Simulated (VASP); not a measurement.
# Cs2CdCl4 (P1) in VASP: further runs

Runs on Cs2CdCl4. Level: PBE. Tasks: single point.

Program: VASP 6.6.1. These are calculated values, not measurements. Logs are shortened: lines on timing, memory, paths and dates and some standing lists are left out, and cuts for length are marked.

## (1) The cell of the first run

The typed cell holds 7 atoms: a = 5.227 Å, b = 5.227 Å, c = 9.166 Å, α = 73.43°, β = 73.43°, γ = 90.00°.

## (2) Single point, PBE

The input, INCAR:

```
SYSTEM = Cs2CdCl4
  ALGO = Normal
  EDIFF = 1E-7
  ENCUT = 520
  GGA = PE
  ISIF = 2
  ISMEAR = 0
  LASPH = .True.
  LCHARG = .False.
  LREAL = .False.
  LWAVE = .False.
  NBANDS = 38
  NELM = 100
  PREC = Accurate
  SIGMA = 0.1
```

The input, KPOINTS:

```
k-points
0
Gamma
  3 3 2
  0 0 0
```

The input, POSCAR:

```
Cs2CdCl4
1.0
    0.0000000000      5.2273750000     -0.0000001600
    5.2273750000      0.0000000000     -0.0000001600
    2.6136872500      2.6136872500     -8.3876501600
Cs Cd Cl
2 1 4
Direct
    0.3572226477      0.3565758603      0.2846110460
    0.6497195520      0.6419188872      0.7108548496
   -0.0110733803      0.0066238387      0.0036277146
    0.1461310222      0.1541027097      0.7084762524
    0.8607517820      0.8363827631      0.2991844772
    0.4939311924     -0.0117754003     -0.0016545846
    0.0082727638      0.5059292357     -0.0005114761
```

Potentials or basis: VASP PAW PBE potentials, release 64 (Cs_sv, Cd, Cl).

The run is started by

```console
> cat potpaw_PBE.64/Cs_sv/POTCAR potpaw_PBE.64/Cd/POTCAR potpaw_PBE.64/Cl/POTCAR > POTCAR
> mpirun -np 1 vasp_std > vasp.out
```

OUTCAR:

```text
SYSTEM = Cs2CdCl4
   EDIFF = 1E-7
   ENCUT = 520
   GGA = PE
   ISIF = 2
   ISMEAR = 0
   LASPH = .True.
   LREAL = .False.
   NELM = 100
   PREC = Accurate

 ion  position               nearest neighbor table
   1  0.357  0.357  0.285-
   2  0.650  0.642  0.711-
   3  0.989  0.007  0.004-   4 2.48   5 2.48   7 2.60   6 2.60   6 2.63   7 2.63
   4  0.146  0.154  0.708-   3 2.48
   5  0.861  0.836  0.299-   3 2.48
   6  0.494  0.988  0.998-   3 2.60   3 2.63
   7  0.008  0.506  0.999-   3 2.60   3 2.63

  LATTYP: Found a body centered tetragonal cell.
 ALAT       =     5.2273750000
 C/A-ratio  =     3.2091250389

  Lattice vectors:

 A1 = (  -2.6136872500,   2.6136877500,   8.3876500000)
 A2 = (   2.6136877500,  -2.6136872500,   8.3876500000)
 A3 = (   2.6136872500,   2.6136872500,  -8.3876501600)

Analysis of symmetry for initial positions (statically):
=====================================================================
 Subroutine PRICEL returns:
 Original cell was already a primitive cell.

 Routine SETGRP: Setting up the symmetry group for a
 body centered tetragonal supercell.

 Subroutine GETGRP returns: Found  1 space group operations
 (whereof  1 operations were pure point group operations)
 out of a pool of 16 trial point group operations.

The static configuration has the point symmetry C_1 .

Analysis of symmetry for dynamics (positions and initial velocities):
=====================================================================
 Subroutine PRICEL returns:
 Original cell was already a primitive cell.

 Routine SETGRP: Setting up the symmetry group for a
 body centered tetragonal supercell.

 Subroutine GETGRP returns: Found  1 space group operations
 (whereof  1 operations were pure point group operations)
 out of a pool of 16 trial point group operations.

The dynamic configuration has the point symmetry C_1 .

 Subroutine INISYM returns: Found  1 space group operations
 (whereof  1 operations are pure point group operations),
 and found     1 'primitive' translations

----------------------------------------------------------------------------------------

                                     Primitive cell

  volume of cell :     229.1963

  direct lattice vectors                    reciprocal lattice vectors
     0.000000000  5.227375000 -0.000000160     0.000000002  0.191300607  0.059611447
     5.227375000  0.000000000 -0.000000160     0.191300607  0.000000002  0.059611447
     2.613687250  2.613687250 -8.387650160    -0.000000004 -0.000000004 -0.119222905

  length of vectors
     5.227375000  5.227375000  9.165991342     0.200373269  0.200373269  0.119222905

  position of ions in fractional coordinates (direct lattice)
     0.357222648  0.356575860  0.284611046
     0.649719552  0.641918887  0.710854850
     0.988926620  0.006623839  0.003627715
     0.146131022  0.154102710  0.708476252
     0.860751782  0.836382763  0.299184477
     0.493931192  0.988224600  0.998345415
     0.008272764  0.505929236  0.999488524

  ion indices of the primitive-cell ions
   primitive index   ion index
                 1           1
                 2           2
                 3           3
                 4           4
                 5           5
                 6           6
                 7           7

----------------------------------------------------------------------------------------

 KPOINTS: k-points

Automatic generation of k-mesh.
 Grid dimensions read from file:
 generate k-points for:    3    3    2

 Generating k-lattice:

  Cartesian coordinates                     Fractional coordinates (reciprocal lattice)
     0.000000001  0.063766869  0.019870482     0.333333333  0.000000000  0.000000000
     0.063766869  0.000000001  0.019870482     0.000000000  0.333333333  0.000000000
    -0.000000002 -0.000000002 -0.059611453     0.000000000  0.000000000  0.500000000

  Length of vectors
     0.066791090  0.066791090  0.059611453

  Shift w.r.t. Gamma in fractional coordinates (k-lattice)
     0.000000000  0.000000000  0.000000000

 -----------------------------------------------------------------------------
|                                                                             |
|           W    W    AA    RRRRR   N    N  II  N    N   GGGG   !!!           |
|           W    W   A  A   R    R  NN   N  II  NN   N  G    G  !!!           |
|           W    W  A    A  R    R  N N  N  II  N N  N  G       !!!           |
|           W WW W  AAAAAA  RRRRR   N  N N  II  N  N N  G  GGG   !            |
|           WW  WW  A    A  R   R   N   NN  II  N   NN  G    G                |
|           W    W  A    A  R    R  N    N  II  N    N   GGGG   !!!           |
|                                                                             |
|     Your reciprocal lattice and k-lattice belong to different lattice       |
|     classes:                                                                |
|                                                                             |
|        The reciprocal lattice is body-centered tetragonal,                  |
|        whereas your k-lattice is base-centered monoclinic.                  |
|                                                                             |
|     Results are often still useful ...                                      |
|                                                                             |
 -----------------------------------------------------------------------------

 WARNING: IBZKPT: internal override: KBLOWUP is changed to .FALSE.
      ... skipping the blow-up phase ...

 Subroutine IBZKPT returns following result:
 ===========================================

 Found     10 irreducible k-points:

 Following reciprocal coordinates:
            Coordinates               Weight
  0.000000  0.000000  0.000000      1.000000
  0.333333  0.000000  0.000000      2.000000
  0.000000  0.333333  0.000000      2.000000
  0.333333  0.333333  0.000000      2.000000
 -0.333333  0.333333  0.000000      2.000000
 -0.000000 -0.000000  0.500000      1.000000
  0.333333 -0.000000  0.500000      2.000000
 -0.000000  0.333333  0.500000      2.000000
  0.333333  0.333333  0.500000      2.000000
 -0.333333  0.333333  0.500000      2.000000
   k-points           NKPTS =     10   k-points in BZ     NKDIM =     10   number of bands    NBANDS=     38
   number of dos      NEDOS =    301   number of ions     NIONS =      7
   total plane-waves  NPLWV = 112000
   dimension x,y,z NGX =    40 NGY =   40 NGZ =   70
   dimension x,y,z NGXF=    80 NGYF=   80 NGZF=  140
   ions per type =               2   1   4
   NGX,Y,Z   is equivalent  to a cutoff of  12.72, 12.72, 12.70 a.u.
   NGXF,Y,Z  is equivalent  to a cutoff of  25.44, 25.44, 25.39 a.u.
 SYSTEM =  Cs2CdCl4
   PREC   = accura    normal or accurate (medium, high low for compatibility)
   ISTART =      0    job   : 0-new  1-cont  2-samecut
   ICHARG =      2    charge: 1-file 2-atom 10-const
   ISPIN  =      1    spin polarized calculation?
   LNONCOLLINEAR =      F non collinear calculations
   LSORBIT =      F    spin-orbit coupling
   LASPH  =      T    aspherical Exc in radial PAW
   ENCUT  =  520.0 eV  38.22 Ry    6.18 a.u.   9.72  9.72 17.04*2*pi/ulx,y,z
   NELM   =    100;   NELMIN=  2; NELMDL= -5     # of ELM steps
   EDIFF  = 0.1E-06   stopping-criterion for ELM
   LREAL  =      F    real-space projection
   EDIFFG = 0.1E-05   stopping-criterion for IOM
   NSW    =      0    number of steps for IOM
   IBRION =     -1    ionic relax: 0-MD 1-quasi-New 2-CG
   NFREE  =      0    steps in history (QN), initial steepest desc. (CG)
   ISIF   =      2    stress and relaxation
   ISYM   =      2    0-nonsym 1-usesym 2-fastsym
   POTIM  = 0.5000    time-step for ionic-motion
   TEBEG  =    0.0;   TEEND  =   0.0 temperature during run
   PSTRESS=    0.0 pullay stress
   NELECT =      58.0000    total number of electrons
   NUPDOWN=      -1.0000    fix difference up-down
   EMIN   =  10.00;   EMAX   =-10.00  energy-range for DOS
   EFERMI =   0.00;   METHOD = LEGACY
   ISMEAR =     0;   SIGMA  =   0.10  broadening in eV -4-tet -1-fermi 0-gaus
   EFERMI_NEDOS =   21; number of points for ismear=-14 and -15
   IALGO  =     38    algorithm
   IMIX   =      4    mixing-type and parameters
     AMIX     =   0.40;   BMIX     =  1.00
     AMIX_MAG =   1.60;   BMIX_MAG =  1.00
  volume/ion in A,a.u.               =      32.74       220.96
  Fermi-wavevector in a.u.,A,eV,Ry     =   1.035496  1.956803 14.588865  1.072251
  Thomas-Fermi vector in A             =   2.169842
   LORBIT       =      0    0 simple, 1 ext, 2 COOP (PROOUT), +10 PAW based schemes
   GGA     = PE    functional components
   LHFCALC =     F    Hartree Fock is set to
   AEXX    =    0.0000 exact exchange contribution
   IVDW    =     0    specifies the selected vdW correction
   LEPSILON=     F    determine dielectric tensor
   LRPA    =     F    only Hartree local field effects (RPA)
 non-spin polarized calculation
 Gauss-broadening in eV      SIGMA  =   0.10
  energy-cutoff  :      520.00
  volume of cell :      229.20
 maximum number of plane-waves:      6184
   NGX = 19   NGY = 19   NGZ = 35

 number of electron      58.0000004 magnetization

 Free energy of the ion-electron system (eV)
  ---------------------------------------------------
  ext. energy  EPLUGINS =         0.00000000
  ---------------------------------------------------
  free energy    TOTEN  =       -21.06094924 eV

  energy without entropy =      -21.06094924  energy(sigma->0) =      -21.06094924

 E-fermi :  -0.0463     XC(G=0):  -8.0389

 val. band max:       -0.5237619428   @ k =  -0.3333   0.3333   0.5000
 cond. band min:       3.1804124851   @ k =   0.0000   0.0000   0.0000
 fundamental gap:      3.7041744279
 Fermi energy:        -0.0463049868

 k-point     1 :       0.0000    0.0000    0.0000
  band No.  band energies     occupation
      1     -19.7171      2.00000
      2     -19.6632      2.00000
      3     -13.8516      2.00000
      4     -13.3789      2.00000
      5     -13.3220      2.00000
      6     -13.2284      2.00000
[... 30 lines left out ...]
     37       6.7509      0.00000
     38       6.7958      0.00000
[... 367 lines left out ...]
     37       7.9969      0.00000
     38       8.0228      0.00000

------------------------ aborting loop because EDIFF is reached ----------------------------------------

  FORCE on cell =-STRESS in cart. coord.  units (eV):
  Direction    XX          YY          ZZ          XY          YZ          ZX
  --------------------------------------------------------------------------------------
  -------------------------------------------------------------------------------------
  Total        3.3183329      3.2974879      5.0853434     -0.0175579      0.0305598     -0.1346507
  in kB       23.1965249     23.0508093     35.5486617     -0.1227370      0.2136257     -0.9412642
  external PRESSURE =      27.2653320 kB  Pullay stress =       0.0000000 kB

 VOLUME and BASIS-vectors are now :
 -----------------------------------------------------------------------------
  energy-cutoff  :      520.00
  volume of cell :      229.20
      direct lattice vectors                 reciprocal lattice vectors
     0.000000000  5.227375000 -0.000000160     0.000000002  0.191300607  0.059611447
     5.227375000  0.000000000 -0.000000160     0.191300607  0.000000002  0.059611447
     2.613687250  2.613687250 -8.387650160    -0.000000004 -0.000000004 -0.119222905

 POSITION                                       TOTAL-FORCE (eV/Angst)
 -----------------------------------------------------------------------------------
      2.60784      2.61122     -2.38722        -0.036217      0.030112     -0.013812
      5.21350      5.25428     -5.96240         0.007795     -0.016246     -0.074746
      0.04411      5.17897     -0.03043         0.004061     -0.018709     -0.022374
      2.65729      2.61562     -5.94245        -0.027225     -0.010585      1.004342
      5.15406      5.28145     -2.50945         0.076679     -0.062311     -0.825564
      7.77518      5.19133     -8.37377         0.088141      0.143234     -0.040540
      5.25703      2.65560     -8.38336        -0.113236     -0.065495     -0.027305
 -----------------------------------------------------------------------------------
    total drift:                                0.000080     -0.000560     -0.000190

  FREE ENERGIE OF THE ION-ELECTRON SYSTEM (eV)
  ---------------------------------------------------
  free  energy   TOTEN  =       -21.0609492371 eV

  energy  without entropy=      -21.0609492371  energy(sigma->0) =      -21.06094924
```

Run time: 1.9 min. Hardware: 1 thread of AMD EPYC 7R43 (Zen 3), shared host; peak memory 0.32 GiB.

Results:

```
Free energy            : -21.0609 eV
Pressure               : 2.7 GPa
Largest force          : 1.005 eV/Å
Band gap on the k mesh : 3.70 eV, indirect (least direct gap 4.11 eV)
```

Forces on the atoms (eV/Å):
```
Cs  -0.036  0.030 -0.014
Cs   0.008 -0.016 -0.075
Cd   0.004 -0.019 -0.022
Cl  -0.027 -0.011  1.004
Cl   0.077 -0.062 -0.826
Cl   0.088  0.143 -0.041
Cl  -0.113 -0.065 -0.027
```

Stress tensor (GPa, compression positive):
```
 2.32 -0.01 -0.09
-0.01  2.31  0.02
-0.09  0.02  3.55
```

Caveat: spin-orbit coupling is left out, which moves the levels of the heavy elements; forces of over 1 eV/Å act on the atoms, so gaps and moduli don't describe the material at rest. A hybrid or GW would open this gap; PBE tends to underestimate it.

## (3) Single point, PBE

The input, INCAR:

```
PREC = Accurate
ENCUT = 520
EDIFF = 1E-6
ISMEAR = 0
SIGMA = 0.1
LREAL = False
LASPH = True
NELM = 100
ALGO = Normal
ISIF = 2
LWAVE = False
LCHARG = True
GGA = PE
LELF = True
LVHAR = True
NBANDS = 38
```

The input, KPOINTS:

```
Automatic mesh
0
Gamma
  3 3 2
```

The input, POSCAR:

```
Cs2CdCl4
1.0
    0.0000000000      5.2273750000     -0.0000001600
    5.2273750000      0.0000000000     -0.0000001600
    2.6136872500      2.6136872500     -8.3876501600
Cs Cd Cl
2 1 4
Direct
    0.3575940682      0.3559136837      0.2832767033
    0.6561935995      0.6407426322      0.7079986265
   -0.0221944636      0.0131701315      0.0072991840
    0.1493654532      0.1649465049      0.7022151422
    0.8638614943      0.8183853232      0.3107322887
    0.4906120347     -0.0218011746     -0.0027421357
    0.0148500427      0.5092417785     -0.0006419061
```

Potentials or basis: VASP PAW PBE potentials, release 64 (Cs_sv, Cd, Cl).

The run is started by

```console
> cat potpaw_PBE.64/Cs_sv/POTCAR potpaw_PBE.64/Cd/POTCAR potpaw_PBE.64/Cl/POTCAR > POTCAR
> mpirun -np 1 vasp_std > vasp.out
```

Wall time 1.9 min (1 thread of AMD EPYC 7R43 (Zen 3), shared host); peak memory 0.32 GiB.

The run converged. Its results:

- Free energy: -21.1151 eV
- Pressure: 2.1 GPa
- Largest force: 0.507 eV/Å
- Band gap on the k mesh: 3.51 eV, indirect (least direct gap 3.78 eV)

Forces on the atoms (eV/Å):
```
Cs  -0.066  0.056 -0.075
Cs   0.020 -0.036 -0.135
Cd  -0.090  0.085  0.040
Cl  -0.063 -0.015  0.503
Cl   0.151 -0.121 -0.237
Cl   0.163  0.144 -0.059
Cl  -0.115 -0.113 -0.035
```

Stress tensor (GPa, compression positive):
```
 1.99 -0.03 -0.22
-0.03  1.95  0.05
-0.22  0.05  2.40
```

Levels at points of the mesh, in eV from the valence-band top:
| k point | band 25 | band 26 | band 27 | band 28 | band 29 | band 30 | band 31 | band 32 | band 33 | band 34 |
| --- | --- | --- | --- | --- | --- | --- | --- | --- | --- | --- |
| (0.00, 0.00, 0.00) | -0.56 | -0.50 | -0.34 | -0.28 | -0.26 | 3.51 | 5.57 | 6.46 | 6.77 | 6.98 |
| (0.00, 0.00, 0.50) | -0.67 | -0.48 | -0.46 | -0.27 | -0.26 | 3.78 | 5.83 | 5.92 | 6.62 | 7.02 |

Caveat: spin-orbit coupling is left out, which moves the levels of the heavy elements. A k mesh can miss the band edges.
